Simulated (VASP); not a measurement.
# CdS (P6_3mc) in VASP: single point with r2SCAN

Aim: the single point of CdS with r2SCAN.

Everything below comes from runs of VASP 6.6.1. Logs are shortened: lines on timing, memory, paths and dates and some standing lists are left out, and cuts for length are marked.

**The experiment to reproduce.**

“Isotope dependence of band-gap energy”, 2008, arxiv:0807.2152 quotes, for a bulk crystal of CdS: band gap 2.5809 ± 0.0002 eV.

How close the calculation comes is told below.

### 1 The cell of the first run

It takes space group P6_3mc (No. 186, hexagonal). Conventional cell: a = 4.165 Å, b = 4.165 Å, c = 6.763 Å, α = 90.00°, β = 90.00°, γ = 120.00°. Within 3.4 Å of Cd (site symmetry 3m) lie 4 S at 2.54 to 2.55 Å. S (site symmetry 3m) has 4 Cd at 2.54 to 2.55 Å within 3.4 Å.

### 2 Single point, r2SCAN

Contents of POSCAR:

```
CdS
1.0
    4.1649415645      0.0000000000      0.0000000000
   -2.0824707822      3.6069452001      0.0000000000
    0.0000000000      0.0000000000      6.7632506666
Cd S
2 2
Direct
    0.3333333333      0.6666666667      0.0038919289
    0.6666666667      0.3333333333      0.5038919289
    0.3333333333      0.6666666667      0.3811080711
    0.6666666667      0.3333333333      0.8811080711
```

Contents of INCAR.step1:

```
PREC     = Accurate       # precision mode
ENCUT    = 520            # plane-wave cutoff, eV
ISMEAR   = 0              # smearing method
SIGMA    = 0.05           # smearing width, eV
LREAL    = F              # projectors in reciprocal space
LASPH    = T              # aspherical terms in the spheres
NELM     = 60             # most SCF steps
NBANDS   = 26             # bands
GGA      = PE             # functional
ALGO     = Normal         # electronic algorithm
EDIFF    = 1E-4           # SCF threshold, eV
LWAVE    = T              # write WAVECAR
LCHARG   = F              # write CHGCAR
```

Contents of INCAR.step2:

```
PREC     = Accurate       # precision mode
ENCUT    = 520            # plane-wave cutoff, eV
EDIFF    = 1E-6           # SCF threshold, eV
ISMEAR   = 0              # smearing method
SIGMA    = 0.05           # smearing width, eV
LREAL    = F              # projectors in reciprocal space
LASPH    = T              # aspherical terms in the spheres
NELM     = 60             # most SCF steps
ALGO     = Normal         # electronic algorithm
ISIF     = 2              # what is computed and relaxed
LWAVE    = F              # write WAVECAR
LCHARG   = F              # write CHGCAR
METAGGA  = R2SCAN         # meta-GGA
LMIXTAU  = T            
NBANDS   = 26             # bands
ISTART   = 1
```

Contents of KPOINTS:

```
Automatic mesh
0
Gamma
  6 6 4
```

Potentials or basis: VASP PAW PBE potentials, release 64 (Cd, S).

Launch:

```console
cat potpaw_PBE.64/Cd/POTCAR potpaw_PBE.64/S/POTCAR > POTCAR
cp INCAR.step1 INCAR
mpirun -np 1 vasp_std > vasp.out
cp INCAR.step2 INCAR
mpirun -np 1 vasp_std > vasp.out
```

OUTCAR:

```text
PREC = Accurate
   ENCUT = 520
   EDIFF = 1E-6
   ISMEAR = 0
   LREAL = F
   LASPH = T
   NELM = 60
   ISIF = 2
   METAGGA = R2SCAN
   ISTART = 1

 ion  position               nearest neighbor table
   1  0.333  0.667  0.004-   4 2.54   4 2.54   4 2.54   3 2.55
   2  0.667  0.333  0.504-   3 2.54   3 2.54   3 2.54   4 2.55
   3  0.333  0.667  0.381-   2 2.54   2 2.54   2 2.54   1 2.55
   4  0.667  0.333  0.881-   1 2.54   1 2.54   1 2.54   2 2.55

  LATTYP: Found a hexagonal cell.
 ALAT       =     4.1649415645
 C/A-ratio  =     1.6238524747

  Lattice vectors:

 A1 = (   4.1649415645,   0.0000000000,   0.0000000000)
 A2 = (  -2.0824707822,   3.6069452001,   0.0000000000)
 A3 = (   0.0000000000,   0.0000000000,   6.7632506666)

Analysis of symmetry for initial positions (statically):
=====================================================================
 Subroutine PRICEL returns:
 Original cell was already a primitive cell.

 Routine SETGRP: Setting up the symmetry group for a
 hexagonal supercell.

 Subroutine GETGRP returns: Found 12 space group operations
 (whereof  6 operations were pure point group operations)
 out of a pool of 24 trial point group operations.

The static configuration has the point symmetry C_3v.
 The point group associated with its full space group is C_6v.

Analysis of symmetry for dynamics (positions and initial velocities):
=====================================================================
 Subroutine PRICEL returns:
 Original cell was already a primitive cell.

 Routine SETGRP: Setting up the symmetry group for a
 hexagonal supercell.

 Subroutine GETGRP returns: Found 12 space group operations
 (whereof  6 operations were pure point group operations)
 out of a pool of 24 trial point group operations.

The dynamic configuration has the point symmetry C_3v.
 The point group associated with its full space group is C_6v.

 Subroutine INISYM returns: Found 12 space group operations
 (whereof  6 operations are pure point group operations),
 and found     1 'primitive' translations

----------------------------------------------------------------------------------------

                                     Primitive cell

  volume of cell :     101.6024

  direct lattice vectors                    reciprocal lattice vectors
     4.164941565  0.000000000  0.000000000     0.240099407  0.138621457  0.000000000
    -2.082470782  3.606945200  0.000000000     0.000000000  0.277242915  0.000000000
     0.000000000  0.000000000  6.763250667     0.000000000  0.000000000  0.147857894

  length of vectors
     4.164941565  4.164941564  6.763250667     0.277242915  0.277242915  0.147857894

  position of ions in fractional coordinates (direct lattice)
     0.333333333  0.666666667  0.003891929
     0.666666667  0.333333333  0.503891929
     0.333333333  0.666666667  0.381108071
     0.666666667  0.333333333  0.881108071

  ion indices of the primitive-cell ions
   primitive index   ion index
                 1           1
                 2           2
                 3           3
                 4           4

----------------------------------------------------------------------------------------

 KPOINTS: Automatic mesh

Automatic generation of k-mesh.
 Grid dimensions read from file:
 generate k-points for:    6    6    4

 Generating k-lattice:

  Cartesian coordinates                     Fractional coordinates (reciprocal lattice)
     0.040016568  0.023103576  0.000000000     0.166666667  0.000000000  0.000000000
     0.000000000  0.046207152  0.000000000     0.000000000  0.166666667  0.000000000
     0.000000000  0.000000000  0.036964473     0.000000000  0.000000000  0.250000000

  Length of vectors
     0.046207152  0.046207152  0.036964473

  Shift w.r.t. Gamma in fractional coordinates (k-lattice)
     0.000000000  0.000000000  0.000000000

 Subroutine IBZKPT returns following result:
 ===========================================

 Found     21 irreducible k-points:

 Following reciprocal coordinates:
            Coordinates               Weight
  0.000000  0.000000  0.000000      1.000000
  0.166667  0.000000  0.000000      6.000000
  0.333333  0.000000  0.000000      6.000000
  0.500000 -0.000000  0.000000      3.000000
  0.166667  0.166667  0.000000      6.000000
  0.333333  0.166667  0.000000     12.000000
[... 13 lines left out ...]
  0.333333  0.166667  0.500000     12.000000
  0.333333  0.333333  0.500000      2.000000
   k-points           NKPTS =     21   k-points in BZ     NKDIM =     21   number of bands    NBANDS=     26
   number of dos      NEDOS =    301   number of ions     NIONS =      4
   total plane-waves  NPLWV =  51200
   dimension x,y,z NGX =    32 NGY =   32 NGZ =   50
   dimension x,y,z NGXF=    64 NGYF=   64 NGZF=  100
   ions per type =               2   2
   NGX,Y,Z   is equivalent  to a cutoff of  12.77, 12.77, 12.29 a.u.
   NGXF,Y,Z  is equivalent  to a cutoff of  25.55, 25.55, 24.58 a.u.
 SYSTEM =  unknown system
   PREC   = accura    normal or accurate (medium, high low for compatibility)
   ISTART =      1    job   : 0-new  1-cont  2-samecut
   ICHARG =      0    charge: 1-file 2-atom 10-const
   ISPIN  =      1    spin polarized calculation?
   LNONCOLLINEAR =      F non collinear calculations
   LSORBIT =      F    spin-orbit coupling
   LASPH  =      T    aspherical Exc in radial PAW
   ENCUT  =  520.0 eV  38.22 Ry    6.18 a.u.   7.74  7.74 12.58*2*pi/ulx,y,z
   NELM   =     60;   NELMIN=  2; NELMDL=  0     # of ELM steps
   EDIFF  = 0.1E-05   stopping-criterion for ELM
   LREAL  =      F    real-space projection
   EDIFFG = 0.1E-04   stopping-criterion for IOM
   NSW    =      0    number of steps for IOM
   IBRION =     -1    ionic relax: 0-MD 1-quasi-New 2-CG
   NFREE  =      0    steps in history (QN), initial steepest desc. (CG)
   ISIF   =      2    stress and relaxation
   ISYM   =      2    0-nonsym 1-usesym 2-fastsym
   POTIM  = 0.5000    time-step for ionic-motion
   TEBEG  =    0.0;   TEEND  =   0.0 temperature during run
   PSTRESS=    0.0 pullay stress
   NELECT =      36.0000    total number of electrons
   NUPDOWN=      -1.0000    fix difference up-down
   EMIN   =  10.00;   EMAX   =-10.00  energy-range for DOS
   EFERMI =   0.00;   METHOD = LEGACY
   ISMEAR =     0;   SIGMA  =   0.05  broadening in eV -4-tet -1-fermi 0-gaus
   EFERMI_NEDOS =   21; number of points for ismear=-14 and -15
   IALGO  =     38    algorithm
   IMIX   =      4    mixing-type and parameters
     AMIX     =   0.40;   BMIX     =  1.00
     AMIX_MAG =   1.60;   BMIX_MAG =  1.00
  volume/ion in A,a.u.               =      25.40       171.41
  Fermi-wavevector in a.u.,A,eV,Ry     =   1.158442  2.189138 18.258858  1.341988
  Thomas-Fermi vector in A             =   2.295044
   LORBIT       =      0    0 simple, 1 ext, 2 COOP (PROOUT), +10 PAW based schemes
   METAGGA = R2SCAN    functional components
   LHFCALC =     F    Hartree Fock is set to
   AEXX    =    0.0000 exact exchange contribution
   IVDW    =     0    specifies the selected vdW correction
   LEPSILON=     F    determine dielectric tensor
   LRPA    =     F    only Hartree local field effects (RPA)
 non-spin polarized calculation
 Gauss-broadening in eV      SIGMA  =   0.05
  energy-cutoff  :      520.00
  volume of cell :      101.60
 maximum number of plane-waves:      2786
 NGX is ok and might be reduce to    32
   NGX = 15   NGY = 15   NGZ = 25

 number of electron      36.0000005 magnetization

 Free energy of the ion-electron system (eV)
  ---------------------------------------------------
  ext. energy  EPLUGINS =         0.00000000
  ---------------------------------------------------
  free energy    TOTEN  =       -59.38087576 eV

  energy without entropy =      -59.38087576  energy(sigma->0) =      -59.38087576

 E-fermi :   1.0558     XC(G=0):  -9.6099

 val. band max:        0.8457067408   @ k =   0.0000   0.0000   0.0000
 cond. band min:       2.4739919016   @ k =   0.0000   0.0000   0.0000
 fundamental gap:      1.6282851607
 Fermi energy:         1.0558104387

 k-point     1 :       0.0000    0.0000    0.0000
  band No.  band energies     occupation
      1     -11.8834      2.00000
      2     -11.4693      2.00000
      3      -7.0138      2.00000
      4      -7.0104      2.00000
      5      -7.0104      2.00000
      6      -6.9243      2.00000
[... 18 lines left out ...]
     25       8.9643      0.00000
     26       8.9643      0.00000

 k-point     2 :       0.1667    0.0000    0.0000
  band No.  band energies     occupation
      1     -11.7924      2.00000
      2     -11.4302      2.00000
      3      -6.9837      2.00000
      4      -6.9727      2.00000
      5      -6.9322      2.00000
      6      -6.8749      2.00000
[... 18 lines left out ...]
     25       8.8770      0.00000
     26       9.5520      0.00000

 k-point     3 :       0.3333    0.0000    0.0000
  band No.  band energies     occupation
      1     -11.5959      2.00000
      2     -11.3650      2.00000
      3      -6.9292      2.00000
      4      -6.9133      2.00000
      5      -6.7831      2.00000
      6      -6.7635      2.00000
[... 18 lines left out ...]
     25       9.6024      0.00000
     26      10.2761      0.00000

 k-point     4 :       0.5000   -0.0000    0.0000
  band No.  band energies     occupation
      1     -11.4797      2.00000
      2     -11.3500      2.00000
      3      -6.9122      2.00000
      4      -6.8940      2.00000
      5      -6.7127      2.00000
      6      -6.6958      2.00000
[... 18 lines left out ...]
     25       9.7084      0.00000
     26      11.5758      0.00000
[... 409 lines left out ...]
      1     -11.5054      2.00000
      2     -11.5054      2.00000
      3      -6.8828      2.00000
      4      -6.8828      2.00000
      5      -6.8556      2.00000
      6      -6.8556      2.00000
[... 18 lines left out ...]
     25       9.3596      0.00000
     26       9.3596      0.00000

 k-point    20 :       0.3333    0.1667    0.5000
  band No.  band energies     occupation
      1     -11.4061      2.00000
      2     -11.4061      2.00000
      3      -6.8514      2.00000
      4      -6.8514      2.00000
      5      -6.8069      2.00000
      6      -6.8069      2.00000
[... 18 lines left out ...]
     25       9.8263      0.00000
     26       9.8263      0.00000

 k-point    21 :       0.3333    0.3333    0.5000
  band No.  band energies     occupation
      1     -11.3741      2.00000
      2     -11.3741      2.00000
      3      -6.8216      2.00000
      4      -6.8216      2.00000
      5      -6.8050      2.00000
      6      -6.8050      2.00000
[... 18 lines left out ...]
     25      10.6138      0.00000
     26      10.6138      0.00000

------------------------ aborting loop because EDIFF is reached ----------------------------------------

  FORCE on cell =-STRESS in cart. coord.  units (eV):
  Direction    XX          YY          ZZ          XY          YZ          ZX
  --------------------------------------------------------------------------------------
  -------------------------------------------------------------------------------------
  Total        0.2003260      0.2003260      0.1949861      0.0000000      0.0000000      0.0000000
  in kB        3.1589583      3.1589583      3.0747527      0.0000000      0.0000000      0.0000000
  external PRESSURE =       3.1308897 kB  Pullay stress =       0.0000000 kB

 VOLUME and BASIS-vectors are now :
 -----------------------------------------------------------------------------
  energy-cutoff  :      520.00
  volume of cell :      101.60
      direct lattice vectors                 reciprocal lattice vectors
     4.164941565  0.000000000  0.000000000     0.240099407  0.138621457  0.000000000
    -2.082470782  3.606945200  0.000000000     0.000000000  0.277242915  0.000000000
     0.000000000  0.000000000  6.763250667     0.000000000  0.000000000  0.147857894

 POSITION                                       TOTAL-FORCE (eV/Angst)
 -----------------------------------------------------------------------------------
     -0.00000      2.40463      0.02632         0.000000     -0.000000      0.005897
      2.08247      1.20232      3.40795        -0.000000      0.000000      0.005897
     -0.00000      2.40463      2.57753        -0.000000     -0.000000     -0.005897
      2.08247      1.20232      5.95915         0.000000     -0.000000     -0.005897
 -----------------------------------------------------------------------------------
    total drift:                               -0.000000     -0.000000      0.006387

  FREE ENERGIE OF THE ION-ELECTRON SYSTEM (eV)
  ---------------------------------------------------
  free  energy   TOTEN  =       -59.3808757554 eV

  energy  without entropy=      -59.3808757554  energy(sigma->0) =      -59.38087576
```

Wall time 3 min (1 thread of Intel Xeon Platinum 8488C (Sapphire Rapids), shared host); peak memory 0.24 GiB.

What came out:

* Free energy: -59.3809 eV
* Pressure: 0.3 GPa
* Largest force: 0.006 eV/Å
* Band gap on the k mesh: 1.63 eV

Forces in eV/Å, atoms in the order of the input:
```
Cd   0.000  0.000  0.006
Cd   0.000  0.000  0.006
S    0.000  0.000 -0.006
S    0.000  0.000 -0.006
```

Levels at points of the mesh, in eV from the valence-band top:
```
           k point  band 15  band 16  band 17  band 18  band 19  band 20  band 21  band 22
(0.00, 0.00, 0.00)    -0.74    -0.04     0.00     0.00     1.63     3.22     6.99     6.99
(0.50, 0.00, 0.00)    -2.60    -1.85    -1.26    -0.74     4.15     4.25     5.43     6.84
(0.00, 0.00, 0.50)    -0.38    -0.38    -0.38    -0.38     3.26     3.26     6.62     6.62
(0.50, 0.00, 0.50)    -1.33    -1.33    -1.30    -1.30     3.88     3.88     5.79     5.79
```

Caveat: the PAW data sets were made with another functional, which shifts forces and pressure a little.

### 3 How close it comes

Step 2. Against the measured gap of CdS, 2.5809 eV (quoted in “Isotope dependence of band-gap energy”, 2008, arxiv:0807.2152), the calculated 1.63 eV is off by -0.95 eV. Spin-orbit coupling on Cd is left out. The value is that of r2SCAN, without temperature or zero-point motion.
